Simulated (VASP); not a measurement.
**BaSi2: how cutoff and mesh change the relaxed cell**

Aim: test the relaxed volume of BaSi2 against cutoff and mesh. The starting structure is a measured crystal structure from the Crystallography Open Database. The first relaxation on each setting starts from this cell expanded by 3 % in volume.

Method: Kohn-Sham DFT with plane waves and PAW; PBEsol, in VASP 6.6.1.

## 1. Set-up

Symmetry: P-3m1, No. 164, trigonal system. Conventional cell: a = 4.047 Å, b = 4.047 Å, c = 5.330 Å, α = 90.00°, β = 90.00°, γ = 120.00°. Nearest to Ba lie 12 Si at 3.28 to 3.82 Å. Nearest to Si lie 3 Si at 2.45 Å and 6 Ba at 3.28 to 3.82 Å. Farther neighbours are not listed.

## 2. Reference relaxation

This run starts from the cell of an earlier relaxation, which isn't shown; the restart sets up the plane waves anew.

File INCAR:

```
SYSTEM = BaSi2
PREC = Accurate
ENCUT = 450
EDIFF = 1E-06
NELM = 100
ISMEAR = 1
SIGMA = 0.15
LREAL = .FALSE.
ALGO = Normal
GGA = PS
NBANDS = 15
LORBIT = 11
LWAVE = .FALSE.
LCHARG = .FALSE.
KPAR = 2
IBRION = 2
NSW = 50
ISIF = 3
EDIFFG = -0.004
```

File POSCAR:

```
BaSi2
1.0
    4.0452930501      0.0000000000      0.0000000000
   -2.0226465250      3.5033265471      0.0000000000
    0.0000000000      0.0000000000      5.2198299525
Ba Si
1 2
Direct
    0.0000000000      0.0000000000      0.0000000000
    0.6666666667      0.3333333333      0.5567500022
    0.3333333333      0.6666666667      0.4432499978
```

File KPOINTS:

```
Automatic mesh
0
Gamma
10 10 8
0 0 0
```

PAW data sets: Ba_sv and Si (PBE family, release 64).

Command:

```console
mpirun -np 2 vasp_std
```

The log of the run:

```text
[banner, memory and clock lines left out]
running    2 mpi-ranks, on    1 nodes
 distrk:  each k-point on    1 cores,    2 groups
 distr:  one band on    1 cores,    1 groups

 POSCAR found type information on POSCAR BaSi
 POSCAR found :  2 types and       3 ions
|                                                                             |
|               ----> ADVICE to this user running VASP <----                  |
|                                                                             |
|     You enforced a specific xc type in the INCAR file but a different       |
|     [... a line on the potential file left out ...]
|     I HOPE YOU KNOW WHAT YOU ARE DOING!                                     |
|                                                                             |

 LDA part: xc-table for (Slater+PW92), standard interpolation
 POSCAR, INCAR and KPOINTS ok, starting setup
 FFT: planning ... GRIDC
 FFT: planning ... GRID_SOFT
 FFT: planning ... GRID
 WAVECAR not read
 entering main loop
       N       E                     dE             d eps       ncg     rms          rms(c)
DAV:   1     0.652664446568E+02    0.65266E+02   -0.70543E+03  2820   0.922E+02
DAV:   2    -0.112256244177E+02   -0.76492E+02   -0.72459E+02  3840   0.161E+02
DAV:   3    -0.149372200235E+02   -0.37116E+01   -0.36722E+01  3890   0.354E+01
DAV:   4    -0.150146178158E+02   -0.77398E-01   -0.77224E-01  3662   0.521E+00
DAV:   5    -0.150168774598E+02   -0.22596E-02   -0.22596E-02  4296   0.668E-01    0.631E+00
DAV:   6    -0.149012152993E+02    0.11566E+00   -0.84271E-02  3660   0.151E+00    0.370E+00
DAV:   7    -0.148567062955E+02    0.44509E-01   -0.11287E-01  3798   0.180E+00    0.278E-01
DAV:   8    -0.148555168988E+02    0.11894E-02   -0.99476E-03  3387   0.554E-01    0.117E-01
DAV:   9    -0.148555083071E+02    0.85917E-05   -0.22385E-04  3861   0.970E-02    0.664E-02
DAV:  10    -0.148555167600E+02   -0.84529E-05   -0.14385E-05  3629   0.254E-02    0.191E-02
DAV:  11    -0.148555165864E+02    0.17354E-06   -0.73628E-06  3849   0.128E-02
   1 F= -.14855517E+02 E0= -.14855290E+02  d E =-.148555E+02
 curvature:   0.00 expect dE= 0.000E+00 dE for cont linesearch  0.000E+00
 trial: gam= 0.00000 g(F)=  0.123E-05 g(S)=  0.802E-06 ort = 0.000E+00 (trialstep = 0.100E+01)
 search vector abs. value=  0.203E-05
 reached required accuracy - stopping structural energy minimisation
```

The job ended after 12 s (2 MPI ranks of Intel Xeon 6975P-C (Granite Rapids), shared host; peak memory 0.43 GiB).

The logs omit lines about the potential files and the build; timing stands in the text.

OUTCAR, selected parts (step 2):

```text
ion  position               nearest neighbor table
   1  0.000  0.000  0.000-   2 3.29   3 3.29   3 3.29   2 3.29   2 3.29   3 3.29   2 3.73   3 3.73
                             3 3.73   2 3.73   2 3.73   3 3.73
   2  0.667  0.333  0.557-   3 2.41   3 2.41   3 2.41   1 3.29   1 3.29   1 3.29   1 3.73   1 3.73
                             1 3.73
   3  0.333  0.667  0.443-   2 2.41   2 2.41   2 2.41   1 3.29   1 3.29   1 3.29   1 3.73   1 3.73
                             1 3.73

  LATTYP: Found a hexagonal cell.
 ALAT       =     4.0452930501
 C/A-ratio  =     1.2903465553

 Subroutine GETGRP returns: Found 12 space group operations
 (whereof 12 operations were pure point group operations)

The static configuration has the point symmetry D_3d.

 Found     94 irreducible k-points:

   k-points           NKPTS =     94   k-points in BZ     NKDIM =     94   number of bands    NBANDS=     15

   dimension x,y,z NGX =    28 NGY =   28 NGZ =   36
   dimension x,y,z NGXF=    56 NGYF=   56 NGZF=   72

   ENCUT  =  450.0 eV  33.07 Ry    5.75 a.u.   7.00  7.00  9.03*2*pi/ulx,y,z

   NELECT =      18.0000    total number of electrons

 k-points in reciprocal lattice and weights: Automatic mesh
   0.00000000  0.00000000  0.00000000       0.001
   0.10000000 -0.00000000  0.00000000       0.007
   0.20000000 -0.00000000  0.00000000       0.007
   0.30000000 -0.00000000  0.00000000       0.007
   0.40000000 -0.00000000  0.00000000       0.007
   0.50000000 -0.00000000  0.00000000       0.004
   0.10000000  0.10000000  0.00000000       0.007
   0.20000000  0.10000000  0.00000000       0.015
   0.30000000  0.10000000  0.00000000       0.015
[...]
0.40000000  0.20000000  0.50000000       0.007
   0.30000000  0.30000000  0.50000000       0.007

 average (electrostatic) potential at core
       1 -34.3237       2 -84.1107       3 -84.1107

 E-fermi :   5.2583

 k-point     1 :       0.0000    0.0000    0.0000
  band No.  band energies     occupation
    ...
      5      -5.8679      2.00000
      6       2.4804      2.00000
      7       3.2678      2.00000
      8       3.2678      2.00000
      9       4.1566      2.00000
     10       5.3970     -0.03086
     11       7.2363     -0.00000
     12       7.2363     -0.00000
     13       8.7060      0.00000
     14       8.7060      0.00000
    ...

 k-point     2 :       0.1000   -0.0000    0.0000
  band No.  band energies     occupation
    ...
      5      -5.7039      2.00000
      6       1.9962      2.00000
      7       2.8788      2.00000
      8       3.1490      2.00000
      9       4.3638      2.00000
     10       6.0277     -0.00000
     11       7.0158     -0.00000
     12       7.4194     -0.00000
     13       8.4859      0.00000
     14       8.6254      0.00000
    ...

 k-point     3 :       0.2000   -0.0000    0.0000
  band No.  band energies     occupation
    ...
      5      -5.2911      2.00000
      6       0.7679      2.00000
      7       2.5950      2.00000
      8       2.8761      2.00000
      9       4.7361      2.00001
     10       5.9014     -0.00000
     11       7.5304     -0.00000
     12       7.7844     -0.00000
     13       8.0524     -0.00000
     14       8.2159     -0.00000
    ...

  Total        0.0015799      0.0015799     -0.0066987      0.0000000     -0.0000000     -0.0000000
  in kB        0.0342175      0.0342175     -0.1450824      0.0000000     -0.0000000     -0.0000000
  external PRESSURE =      -0.0255492 kB  Pullay stress =       0.0000000 kB

  energy-cutoff  :      450.00
  volume of cell :       73.98
      direct lattice vectors                 reciprocal lattice vectors
     4.045293050  0.000000000  0.000000000     0.247200880  0.142721494  0.000000000
    -2.022646525  3.503326547  0.000000000     0.000000000  0.285442989  0.000000000
     0.000000000  0.000000000  5.219829952     0.000000000  0.000000000  0.191577122

 POSITION                                       TOTAL-FORCE (eV/Angst)
 -----------------------------------------------------------------------------------
      0.00000      0.00000      0.00000         0.000000      0.000000      0.000000
      2.02265      1.16778      2.90614         0.000000     -0.000000     -0.003569
     -0.00000      2.33555      2.31369        -0.000000      0.000000      0.003569
 -----------------------------------------------------------------------------------
    total drift:                               -0.000000      0.000000      0.000000

  FREE ENERGIE OF THE ION-ELECTRON SYSTEM (eV)
  ---------------------------------------------------
  free  energy   TOTEN  =       -14.8555165864 eV

  energy  without entropy=      -14.8548380764  energy(sigma->0) =      -14.85529042

 reached required accuracy - stopping structural energy minimisation

 total charge
# of ion       s       p       d       tot
------------------------------------------
    1        2.017   5.557   0.457   8.030
    2        0.768   0.875   0.000   1.642
    3        0.768   0.875   0.000   1.642
--------------------------------------------------
tot          3.552   7.306   0.457  11.315

[... 3 further parts left out ...]
```

The PAW data sets were made with PBE, which is usual practice but a small mismatch for other functionals. The run keeps the 12 symmetry operations of its start, so it cannot find a distortion of lower symmetry.

The reference relaxation ends at 24.658 Å³ an atom.

## 3. Relaxation with a cutoff of 250 eV

Against step 2 the input has ENCUT = 250. This run starts from the cell of an earlier relaxation, which isn't shown; the restart sets up the plane waves anew.

INCAR: that of step 2 with these lines changed.

```diff
@@ -2,3 +2,3 @@
 PREC = Accurate
-ENCUT = 450
+ENCUT = 250
 EDIFF = 1E-06
```

File POSCAR:

```
BaSi2
1.0
    4.0449941449      0.0000000000      0.0000000000
   -2.0224970725      3.5030676876      0.0000000000
    0.0000000000      0.0000000000      5.2110738027
Ba Si
1 2
Direct
    0.0000000000      0.0000000000      0.0000000000
    0.6666666667      0.3333333333      0.5567717436
    0.3333333333      0.6666666667      0.4432282564
```

KPOINTS is that of step 2.

Command:

```console
mpirun -np 2 vasp_std
```

The log of the run:

```text
[banner, memory and clock lines left out]
running    2 mpi-ranks, on    1 nodes
[...]
[... a notice as in an earlier step ...]

 LDA part: xc-table for (Slater+PW92), standard interpolation
 POSCAR, INCAR and KPOINTS ok, starting setup
[...]
entering main loop
       N       E                     dE             d eps       ncg     rms          rms(c)
DAV:   1     0.401205546704E+02    0.40121E+02   -0.49029E+03  2820   0.571E+02
DAV:   2    -0.129809505225E+02   -0.53102E+02   -0.50886E+02  3830   0.129E+02
DAV:   3    -0.149758075458E+02   -0.19949E+01   -0.19890E+01  4053   0.247E+01
DAV:   4    -0.150031732993E+02   -0.27366E-01   -0.27359E-01  3594   0.298E+00
[...]
DAV:   9    -0.148431978380E+02    0.17316E-04   -0.20423E-04  3830   0.873E-02    0.645E-02
DAV:  10    -0.148432045057E+02   -0.66678E-05   -0.11806E-05  3535   0.218E-02    0.199E-02
DAV:  11    -0.148432038396E+02    0.66614E-06   -0.82196E-06  3891   0.131E-02
   1 F= -.14843204E+02 E0= -.14842972E+02  d E =-.148432E+02
[...]
N       E                     dE             d eps       ncg     rms          rms(c)
DAV:   1    -0.148432274504E+02   -0.22945E-04   -0.62008E-04  2911   0.163E-01    0.249E-02
DAV:   2    -0.148432104005E+02    0.17050E-04   -0.29415E-05  3513   0.407E-02    0.115E-02
DAV:   3    -0.148432051043E+02    0.52961E-05   -0.22961E-05  3985   0.285E-02    0.324E-03
DAV:   4    -0.148432055416E+02   -0.43728E-06   -0.42063E-07  2222   0.431E-03
   2 F= -.14843206E+02 E0= -.14842973E+02  d E =-.170200E-05
 trial-energy change:   -0.000002  1 .order   -0.000003   -0.000008    0.000002
 step:   0.8217(harm=  0.8217)  dis= 0.00005  next Energy=   -14.843207 (dE=-0.314E-05)
 reached required accuracy - stopping structural energy minimisation
```

It took 7.6 s on 2 MPI ranks; peak memory 0.3 GiB.

OUTCAR, selected parts (step 3):

```text
  Total        0.0050973      0.0050973     -0.0009236     -0.0000000      0.0000000      0.0000000
  in kB        0.1106656      0.1106656     -0.0200518     -0.0000000      0.0000000      0.0000000
  external PRESSURE =       0.0670932 kB  Pullay stress =       0.0000000 kB

 POSITION                                       TOTAL-FORCE (eV/Angst)
 -----------------------------------------------------------------------------------
      0.00000      0.00000      0.00000         0.000000      0.000000      0.000000
      2.02212      1.16747      2.90079        -0.000000     -0.000000      0.000120
     -0.00000      2.33495      2.30910         0.000000      0.000000     -0.000120
 -----------------------------------------------------------------------------------
    total drift:                               -0.000000      0.000000     -0.000000

  FREE ENERGIE OF THE ION-ELECTRON SYSTEM (eV)
  ---------------------------------------------------
  free  energy   TOTEN  =       -14.8432055416 eV

  energy  without entropy=      -14.8425090369  energy(sigma->0) =      -14.84297337

[... 2 parts as in an earlier step ...]

[... 2 further parts left out ...]
[key lines of the parts left out:]
E-fermi :   5.2794
```

With a cutoff of 250 eV the cell ends at 24.599 Å³ an atom, -0.24 % from the reference.

## 4. Relaxation with a 6×6×4 mesh

Against step 2 the input has a 6×6×4 mesh. This run starts from the cell of an earlier relaxation, which isn't shown; the restart sets up the plane waves anew.

INCAR: that of step 3 with these lines changed.

```diff
@@ -2,3 +2,3 @@
 PREC = Accurate
-ENCUT = 250
+ENCUT = 450
 EDIFF = 1E-06
```

File POSCAR:

```
BaSi2
1.0
    4.0645747597      0.0000000000      0.0000000000
   -2.0322873798      3.5200249974      0.0000000000
    0.0000000000      0.0000000000      5.1733204462
Ba Si
1 2
Direct
    0.0000000000      0.0000000000      0.0000000000
    0.6666666667      0.3333333333      0.5558252756
    0.3333333333      0.6666666667      0.4441747244
```

File KPOINTS:

```
Automatic mesh
0
Gamma
6 6 4
0 0 0
```

Command:

```console
mpirun -np 2 vasp_std
```

The log of the run:

```text
[... set-up lines as in an earlier step ...]
 entering main loop
       N       E                     dE             d eps       ncg     rms          rms(c)
DAV:   1     0.643958762813E+02    0.64396E+02   -0.70131E+03   720   0.922E+02
DAV:   2    -0.114962272388E+02   -0.75892E+02   -0.71770E+02   974   0.158E+02
DAV:   3    -0.149753900602E+02   -0.34792E+01   -0.34596E+01  1027   0.344E+01
DAV:   4    -0.150361272062E+02   -0.60737E-01   -0.60727E-01   909   0.475E+00
[...]
DAV:   9    -0.148867407552E+02   -0.27893E-05   -0.18403E-04   868   0.896E-02    0.537E-02
DAV:  10    -0.148867473297E+02   -0.65745E-05   -0.13392E-05  1113   0.214E-02    0.174E-02
DAV:  11    -0.148867473438E+02   -0.14152E-07   -0.24858E-06   846   0.826E-03
   1 F= -.14886747E+02 E0= -.14886742E+02  d E =-.148867E+02
[...]
reached required accuracy - stopping structural energy minimisation
```

Wall time 4 s (2 MPI ranks); peak memory 0.32 GiB.

Parts of OUTCAR (step 4):

```text
  Total        0.0086190      0.0086190      0.0100502      0.0000000      0.0000000      0.0000000
  in kB        0.1865688      0.1865688      0.2175488      0.0000000      0.0000000      0.0000000
  external PRESSURE =       0.1968955 kB  Pullay stress =       0.0000000 kB

 POSITION                                       TOTAL-FORCE (eV/Angst)
 -----------------------------------------------------------------------------------
      0.00000      0.00000      0.00000        -0.000000      0.000000      0.000000
      2.03229      1.17334      2.87546         0.000000      0.000000      0.000971
     -0.00000      2.34668      2.29786        -0.000000      0.000000     -0.000971
 -----------------------------------------------------------------------------------
    total drift:                                0.000000      0.000000      0.000000

  FREE ENERGIE OF THE ION-ELECTRON SYSTEM (eV)
  ---------------------------------------------------
  free  energy   TOTEN  =       -14.8867473438 eV

  energy  without entropy=      -14.8867299652  energy(sigma->0) =      -14.88674155

[... 1 part as in an earlier step ...]

[... 3 further parts left out ...]
[key lines of the parts left out:]
E-fermi :   5.1707
```

With a 6×6×4 mesh the cell ends at 24.672 Å³ an atom, +0.06 % from the reference, a by +0.5 % and c by -0.9 %.

(Continued in part 2 of 2.)

[Lines on the potential files, build, host, timing and source positions are cut from VASP's logs without a mark.]

[Logs are printed without paths, hosts, clocks, repeated set-up lines and the standing remarks that a program may print on its own settings, such as how far it seeks lower states.]

[Hosts, paths, dates, database ids (printed as entryN), source tags and the programs' standing remarks are cut or masked in the printed files.]
